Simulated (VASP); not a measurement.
# LiTi4Zn4Pt8 (a cell with a defect) in VASP: notebook, part 2 of 2

VASP 6.6.1. Earlier steps stand in the parts before.

### Step 4. Single point, LDA

Input file INCAR:

```
  ALGO = Fast
  EDIFF = 1E-6
  ENCUT = 520
  ISIF = 2
  ISMEAR = -1
  LASPH = T
  LCHARG = F
  LREAL = Auto
  LWAVE = F
  NBANDS = 104
  NELM = 100
  PREC = Accurate
  SIGMA = 0.05
```

Input file KPOINTS:

```
k-points
0
Gamma
  2 2 2
```

Input file POSCAR:

```
LiTi4Zn4Pt8
1.0
    6.2135610000      0.0000000000      0.0000000000
    0.0000000000      6.2135610000      0.0000000000
    0.0000000000      0.0000000000      6.2135610000
Ti Zn Pt Li
4 4 8 1
Direct
   -0.0252850723     -0.0582163312      0.0380721390
    0.4926361593      0.4694558413      0.0310268887
    0.3860850524      0.0843542739      0.4040387079
   -0.0012934556      0.4706895945      0.5085313191
    0.5306207333      0.4469188772      0.5496314090
   -0.0316120933     -0.0163627978      0.5368099617
    0.1089031494      0.5720538267     -0.1106739766
    0.5073451814     -0.0112396545     -0.0146959779
    0.7501441406      0.7188852888      0.7736998700
    0.1528626884      0.2757888425      0.1745384208
    0.2496765877      0.2233810300      0.7496659259
    0.6593454319      0.7846027842      0.3351401450
    0.2294631724      0.7104862681      0.2540481222
    0.8081492673      0.2737284672      0.8358544672
    0.7344165622      0.2213615708      0.2755194066
    0.3358211285      0.7886083926      0.6671972174
    0.8641989664      0.5507021257      0.1332327540
```

Potentials or basis: VASP PAW LDA potentials, release 64 (Ti_sv, Zn, Pt, Li_sv).

The run is started by

```sh
$ cat potpaw_LDA.64/Ti_sv/POTCAR potpaw_LDA.64/Zn/POTCAR potpaw_LDA.64/Pt/POTCAR potpaw_LDA.64/Li_sv/POTCAR > POTCAR
$ mpirun -np 1 vasp_std > vasp.out
```

OUTCAR:

```text
EDIFF = 1E-6
   ENCUT = 520
   ISIF = 2
   ISMEAR = -1
   LASPH = T
   LREAL = Auto
   NELM = 100
   PREC = Accurate

 ion  position               nearest neighbor table
   1  0.975  0.942  0.038-  10 2.50  13 2.52   9 2.56  17 2.59   7 2.61  14 2.63  15 2.72  12 2.86
                             8 2.94  11 3.03
   2  0.493  0.469  0.031-  17 2.45  10 2.59  14 2.61  13 2.61   7 2.62  15 2.63   9 2.74  11 2.77
                            12 2.91  16 3.16
   3  0.386  0.084  0.404-  10 2.36  15 2.46  11 2.47  16 2.48  12 2.56   5 2.59  13 2.69   8 2.77
                             6 2.79
   4  0.999  0.471  0.509-  17 2.53   7 2.54  10 2.59  13 2.60  14 2.65  11 2.65  15 2.68   9 2.73
                             5 2.92  16 3.04  12 3.07
   5  0.531  0.447  0.550-  15 2.54  16 2.55  11 2.55   9 2.58   3 2.59  12 2.61  14 2.70   4 2.92
                            13 3.09
   6  0.968  0.984  0.537-   9 2.59  12 2.61  15 2.63  11 2.65  16 2.71  14 2.77   3 2.79  13 2.93
                            10 3.11
   7  0.109  0.572  0.889-  17 2.15  16 2.39  11 2.49   9 2.51  13 2.54   4 2.54  10 2.57   1 2.61
                             2 2.62  14 2.65
   8  0.507  0.989  0.985-  16 2.57   9 2.61  11 2.61  12 2.69  15 2.71  14 2.74   3 2.77   1 2.94
[... 229 lines left out ...]
      3     -47.5513      2.00000
      4     -47.2356      2.00000
      5     -34.9722      2.00000
      6     -24.3782      2.00000
[... 821 lines left out ...]
    100      10.6925      0.00000
    101      10.8949      0.00000
 [bands above 101 left out]

------------------------ aborting loop because EDIFF is reached ----------------------------------------

  FORCE on cell =-STRESS in cart. coord.  units (eV):
  Direction    XX          YY          ZZ          XY          YZ          ZX
  --------------------------------------------------------------------------------------
  -------------------------------------------------------------------------------------
  Total       11.9310986     12.3477582     13.0713988     -0.0308005      0.2591125     -1.6920298
  in kB       79.6836680     82.4663930     87.2993375     -0.2057061      1.7305226    -11.3004799
  external PRESSURE =      83.1497995 kB  Pullay stress =       0.0000000 kB

 VOLUME and BASIS-vectors are now :
 -----------------------------------------------------------------------------
  energy-cutoff  :      520.00
  volume of cell :      239.90
      direct lattice vectors                 reciprocal lattice vectors
     6.213561000  0.000000000  0.000000000     0.160938309  0.000000000  0.000000000
     0.000000000  6.213561000  0.000000000     0.000000000  0.160938309  0.000000000
     0.000000000  0.000000000  6.213561000     0.000000000  0.000000000  0.160938309

 POSITION                                       TOTAL-FORCE (eV/Angst)
 -----------------------------------------------------------------------------------
      6.05645      5.85183      0.23656         0.003719     -0.002356     -0.002567
      3.06102      2.91699      0.19279         0.012710      0.022126      0.013035
      2.39896      0.52414      2.51052        -0.002306     -0.006712     -0.027747
      6.20552      2.92466      3.15979        -0.011841      0.006032      0.006164
      3.29704      2.77696      3.41517         0.014593      0.023588     -0.030215
      6.01714      6.11189      3.33550         0.005463      0.006953     -0.021704
[... 9 lines left out ...]
      2.08665      4.90007      4.14567         0.022443      0.034711     -0.027378
      5.36975      3.42182      0.82785        -0.019771      0.018963     -0.014915
 -----------------------------------------------------------------------------------
    total drift:                                0.013600     -0.018449      0.002982

  FREE ENERGIE OF THE ION-ELECTRON SYSTEM (eV)
  ---------------------------------------------------
  free  energy   TOTEN  =      -113.9461147554 eV

  energy  without entropy=     -113.8909931452  energy(sigma->0) =     -113.91855395
```

stdout:

```text
POSCAR found type information on POSCAR TiZnPtLi
 POSCAR found :  4 types and      17 ions
 scaLAPACK will be used
 LDA part: xc-table for (Slater(with rela. corr.)+CA(PZ))
 , standard interpolation
 POSCAR, INCAR and KPOINTS ok, starting setup
 FFT: planning ... GRIDC
 FFT: planning ... GRID_SOFT
 FFT: planning ... GRID
 WAVECAR not read
 entering main loop
WARNING in EDDRMM: call to ZHEGV failed, returncode =   8  4     77
WARNING in EDDRMM: call to ZHEGV failed, returncode =   6  3     60
```

Wall time 18 min (1 thread of Intel Xeon 6975P-C (Granite Rapids), shared host); peak memory 0.33 GiB.

What came out:

```
Free energy            : -113.9461 eV
Largest force          : 0.073 eV/Å
Band gap on the k mesh : none (metal or under the smearing width)
```

Forces on the atoms (eV/Å):
```
Ti   0.004 -0.002 -0.003
Ti   0.013  0.022  0.013
Ti  -0.002 -0.007 -0.028
Ti  -0.012  0.006  0.006
Zn   0.015  0.024 -0.030
Zn   0.005  0.007 -0.022
Zn  -0.051 -0.017  0.047
Zn  -0.019  0.005  0.018
Pt  -0.013  0.017  0.007
Pt  -0.005 -0.002 -0.014
Pt  -0.004 -0.042  0.060
Pt   0.036 -0.034 -0.007
Pt   0.040  0.013  0.021
Pt  -0.003 -0.055 -0.026
Pt  -0.006  0.011  0.001
Pt   0.022  0.035 -0.027
Li  -0.020  0.019 -0.015
```

Caveat: the k mesh is coarse (spacing up to 0.51 Å⁻¹), so the values aren't converged; the cutoff is under 1.25 times the usual one of these potentials, so pressure, stress and relaxed cells hold a basis-set (Pulay) error. The run has no spin-orbit coupling, so splittings on Pt are missing.
